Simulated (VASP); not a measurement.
# Au (P-1) in VASP: single point with PBE

Aim: the single point of Au with PBE.

Program: VASP 6.6.1. These are calculated values, not measurements. Logs are shortened: lines on timing, memory, paths and dates and some standing lists are left out, and cuts for length are marked.

## (1) The cell of the first run

The typed cell holds 2 atoms: a = 2.871 Å, b = 2.876 Å, c = 5.293 Å, α = 103.14°, β = 102.66°, γ = 90.26°.

## (2) Single point, PBE, non-collinear spin, zero start, spin-orbit coupling

INCAR reads:

```
SYSTEM = Au
ALGO = Normal
EDIFF = 1E-7
ENCUT = 520
GGA = PE
GGA_COMPAT = .FALSE.
ISIF = 2
ISMEAR = -1
LASPH = .TRUE.
LCHARG = .FALSE.
LMAXMIX = 4
LORBIT = 11
LORBMOM = .TRUE.
LREAL = .FALSE.
LSORBIT = .TRUE.
LWAVE = .FALSE.
MAGMOM = 0 0 0 0 0 0
NBANDS = 34
NELM = 150
PREC = Accurate
SIGMA = 0.05
```

KPOINTS reads:

```
k-points
0
G
  8 8 4
  0 0 0
```

POSCAR reads:

```
Au
1.0
    2.8707087400      0.0000000000      0.0000000000
   -0.0132094400      2.8754912700      0.0000000000
   -1.1602089100     -1.2086602100      5.0205878500
Au
2
Direct
    0.3271380000      0.3340380000      0.7259450000
    0.6728620000      0.6659620000      0.2740550000
```

Potentials or basis: VASP PAW PBE potentials, release 64 (Au).

Started as:

```
$ cat potpaw_PBE.64/Au/POTCAR > POTCAR
$ mpirun -np 1 vasp_ncl > vasp.out
```

OUTCAR:

```text
SYSTEM = Au
   EDIFF = 1E-7
   ENCUT = 520
   GGA = PE
   ISIF = 2
   ISMEAR = -1
   LASPH = .TRUE.
   LORBIT = 11
   LREAL = .FALSE.
   LSORBIT = .TRUE.
   NELM = 150
   PREC = Accurate

 ion  position               nearest neighbor table
   1  0.327  0.334  0.726-   2 2.79   2 2.97   2 3.04   2 3.06   2 3.11
   2  0.673  0.666  0.274-   1 2.79   1 2.97   1 3.04   1 3.06   1 3.11

  LATTYP: Found a triclinic cell.
 ALAT       =     2.8707087400
 B/A-ratio  =     1.4186468241
 C/A-ratio  =     2.8424930302
 COS(alpha) =     0.0022337915
 COS(beta)  =     0.5581870916
 COS(gamma) =     0.7081406302

  Lattice vectors:

 A1 = (  -2.8707087400,   0.0000000000,   0.0000000000)
 A2 = (  -2.8839181800,   2.8754912700,   0.0000000000)
 A3 = (  -4.5547896900,  -4.5423223300,  -5.0205878500)

Analysis of symmetry for initial positions (statically):
=====================================================================
 Subroutine PRICEL returns:
 Original cell was already a primitive cell.

 Routine SETGRP: Setting up the symmetry group for a
 triclinic supercell.

 Subroutine GETGRP returns: Found  2 space group operations
 (whereof  2 operations were pure point group operations)
 out of a pool of  2 trial point group operations.

The static configuration has the point symmetry S_2 .

Analysis of symmetry for dynamics (positions and initial velocities):
=====================================================================
 Subroutine PRICEL returns:
 Original cell was already a primitive cell.

 Routine SETGRP: Setting up the symmetry group for a
 triclinic supercell.

 Subroutine GETGRP returns: Found  2 space group operations
 (whereof  2 operations were pure point group operations)
 out of a pool of  2 trial point group operations.

The dynamic configuration has the point symmetry S_2 .

Analysis of structural, dynamic, and magnetic symmetry:
=====================================================================
 Subroutine PRICEL returns:
 Original cell was already a primitive cell.

 Routine SETGRP: Setting up the symmetry group for a
 triclinic supercell.

 Subroutine GETGRP returns: Found  2 space group operations
 (whereof  2 operations were pure point group operations)
 out of a pool of  2 trial point group operations.

The overall configuration has the point symmetry S_2 .

 Subroutine INISYM returns: Found  2 space group operations
 (whereof  2 operations are pure point group operations),
 and found     1 'primitive' translations

----------------------------------------------------------------------------------------

                                     Primitive cell

  volume of cell :      41.4434

  direct lattice vectors                    reciprocal lattice vectors
     2.870708740  0.000000000  0.000000000     0.348346032  0.001600233  0.080884614
    -0.013209440  2.875491270  0.000000000     0.000000000  0.347766662  0.083721616
    -1.160208910 -1.208660210  5.020587850     0.000000000  0.000000000  0.199179863

  length of vectors
     2.870708740  2.875521611  5.292754158     0.357616890  0.357702334  0.199179863

  position of ions in fractional coordinates (direct lattice)
     0.327138000  0.334038000  0.725945000
     0.672862000  0.665962000  0.274055000

  ion indices of the primitive-cell ions
   primitive index   ion index
                 1           1
                 2           2

----------------------------------------------------------------------------------------

 KPOINTS: k-points

Automatic generation of k-mesh.
 Grid dimensions read from file:
 generate k-points for:    8    8    4

 Generating k-lattice:

[... 97 lines left out ...]

 number of electron      22.0000001 magnetization       0.0000003      0.0000001      0.0000000

 number of electron      22.0000001 magnetization       0.0000002     -0.0000001     -0.0000000

 number of electron      22.0000001 magnetization      -0.0000001      0.0000000      0.0000000

 Free energy of the ion-electron system (eV)
  ---------------------------------------------------
  ext. energy  EPLUGINS =         0.00000000
  ---------------------------------------------------
  free energy    TOTEN  =        -6.73028247 eV

  energy without entropy =       -6.72520836  energy(sigma->0) =       -6.72774541

 E-fermi :   6.5156     XC(G=0): -11.4985

 val. band max:        6.5033397372   @ k =   0.3750   0.2500   0.2500
 cond. band min:       6.5170651751   @ k =   0.0000   0.5000   0.5000
 fundamental gap:      0.0137254379
 Fermi energy:         6.5155873007

 k-point     1 :       0.0000    0.0000    0.0000
  band No.  band energies     occupation
      1      -1.5452      1.00000
      2      -1.5452      1.00000
      3       0.6709      1.00000
      4       0.6709      1.00000
      5       0.8857      1.00000
      6       0.8857      1.00000
[... 877 lines left out ...]
     33      18.6822      0.00000
     34      18.6822      0.00000

 [... further k-points ...]

------------------------ aborting loop because EDIFF is reached ----------------------------------------

  FORCE on cell =-STRESS in cart. coord.  units (eV):
  Direction    XX          YY          ZZ          XY          YZ          ZX
  --------------------------------------------------------------------------------------
  -------------------------------------------------------------------------------------
  Total       -2.1443736     -2.1875250     -1.6747838      0.0700048      0.0341348      0.0605910
  in kB      -82.9001411    -84.5683487    -64.7460950      2.7063412      1.3196299      2.3424100
  external PRESSURE =     -77.4048616 kB  Pullay stress =       0.0000000 kB

 VOLUME and BASIS-vectors are now :
 -----------------------------------------------------------------------------
  energy-cutoff  :      520.00
  volume of cell :       41.44
      direct lattice vectors                 reciprocal lattice vectors
     2.870708740  0.000000000  0.000000000     0.348346032  0.001600233  0.080884614
    -0.013209440  2.875491270  0.000000000     0.000000000  0.347766662  0.083721616
    -1.160208910 -1.208660210  5.020587850     0.000000000  0.000000000  0.199179863

 POSITION                                       TOTAL-FORCE (eV/Angst)
 -----------------------------------------------------------------------------------
      0.09246      0.08310      3.64467        -0.009414     -0.004389     -0.150815
      1.60483      1.58373      1.37592         0.009414      0.004389      0.150815
 -----------------------------------------------------------------------------------
    total drift:                                0.000000     -0.000000     -0.000000

  FREE ENERGIE OF THE ION-ELECTRON SYSTEM (eV)
  ---------------------------------------------------
  free  energy   TOTEN  =        -6.7302824697 eV

  energy  without entropy=       -6.7252083580  energy(sigma->0) =       -6.72774541

 orbital moment (x)

 # of ion     p       d       tot
 ----------------------------------------
  1        -0.000   0.000   0.000
  2        -0.000   0.000   0.000
 ----------------------------------------
           -0.000   0.000   0.000

 orbital moment (y)

 # of ion     p       d       tot
 ----------------------------------------
  1         0.000   0.000   0.000
  2         0.000   0.000   0.000
 ----------------------------------------
            0.000   0.000   0.000

 orbital moment (z)

 # of ion     p       d       tot
 ----------------------------------------
  1         0.000  -0.000  -0.000
  2         0.000  -0.000  -0.000
 ----------------------------------------
            0.000  -0.000  -0.000

 Spin-Orbit-Coupling matrix elements

 Ion:    1  E_soc:     -0.5500797
 l=   1
     0.0000000    -0.0210714    -0.0212020
    -0.0210714     0.0000000    -0.0211337
    -0.0212020    -0.0211337     0.0000000
 l=   2
     0.0000000    -0.0117937     0.0000000    -0.0118083    -0.0582044
    -0.0117937     0.0000000    -0.0433506    -0.0125789    -0.0152428
     0.0000000    -0.0433506     0.0000000    -0.0434209     0.0000000
    -0.0118083    -0.0125789    -0.0434209     0.0000000    -0.0152332
    -0.0582044    -0.0152428     0.0000000    -0.0152332     0.0000000
 l=   3
     0.0000000     0.0000000     0.0000000     0.0000000     0.0000000     0.0000000     0.0000000
     0.0000000     0.0000000     0.0000000     0.0000000     0.0000000     0.0000000     0.0000000
     0.0000000     0.0000000     0.0000000     0.0000000     0.0000000     0.0000000     0.0000000
     0.0000000     0.0000000     0.0000000     0.0000000     0.0000000     0.0000000     0.0000000
     0.0000000     0.0000000     0.0000000     0.0000000     0.0000000     0.0000000     0.0000000
     0.0000000     0.0000000     0.0000000     0.0000000     0.0000000     0.0000000     0.0000000
     0.0000000     0.0000000     0.0000000     0.0000000     0.0000000     0.0000000     0.0000000

 Ion:    2  E_soc:     -0.5500797
 l=   1
     0.0000000    -0.0210714    -0.0212020
    -0.0210714     0.0000000    -0.0211337
    -0.0212020    -0.0211337     0.0000000
 l=   2
     0.0000000    -0.0117937     0.0000000    -0.0118083    -0.0582044
    -0.0117937     0.0000000    -0.0433506    -0.0125789    -0.0152428
     0.0000000    -0.0433506     0.0000000    -0.0434209     0.0000000
    -0.0118083    -0.0125789    -0.0434209     0.0000000    -0.0152332
    -0.0582044    -0.0152428     0.0000000    -0.0152332     0.0000000
 l=   3
     0.0000000     0.0000000     0.0000000     0.0000000     0.0000000     0.0000000     0.0000000
     0.0000000     0.0000000     0.0000000     0.0000000     0.0000000     0.0000000     0.0000000
     0.0000000     0.0000000     0.0000000     0.0000000     0.0000000     0.0000000     0.0000000
     0.0000000     0.0000000     0.0000000     0.0000000     0.0000000     0.0000000     0.0000000
     0.0000000     0.0000000     0.0000000     0.0000000     0.0000000     0.0000000     0.0000000
     0.0000000     0.0000000     0.0000000     0.0000000     0.0000000     0.0000000     0.0000000
     0.0000000     0.0000000     0.0000000     0.0000000     0.0000000     0.0000000     0.0000000

 total charge

# of ion       s       p       d       tot
------------------------------------------
    1        0.544   0.266   8.731   9.540
    2        0.544   0.266   8.731   9.540
--------------------------------------------------
tot          1.089   0.531  17.461  19.081

 magnetization (x)

# of ion       s       p       d       tot
------------------------------------------
    1        0.000   0.000  -0.000   0.000
    2        0.000   0.000  -0.000   0.000
--------------------------------------------------
tot          0.000   0.000  -0.000   0.000

 magnetization (y)

# of ion       s       p       d       tot
------------------------------------------
    1       -0.000  -0.000   0.000   0.000
    2       -0.000  -0.000   0.000   0.000
--------------------------------------------------
tot         -0.000  -0.000   0.000   0.000

 magnetization (z)

# of ion       s       p       d       tot
------------------------------------------
    1       -0.000   0.000  -0.000  -0.000
    2       -0.000   0.000  -0.000  -0.000
--------------------------------------------------
tot         -0.000   0.000  -0.000  -0.000
```

It took 3.1 min on 1 thread of Intel Xeon Platinum 8488C (Sapphire Rapids), shared host; peak memory 0.41 GiB.

What came out:

```
Free energy                                           : -6.7303 eV
Pressure                                              : -7.7 GPa
Largest force                                         : 0.151 eV/Å
Net moment                                            : 0.00 μB per cell
Valence electrons inside the program's atomic spheres : Au 9.54
```

Forces in eV/Å, atoms in the order of the input:
```
Au  -0.009 -0.004 -0.151
Au   0.009  0.004  0.151
```

Moments on the atoms (μB; x, y, z):
```
Au  0.00 0.00 0.00
Au  0.00 0.00 0.00
```

Caveat: the cell stands under tension.
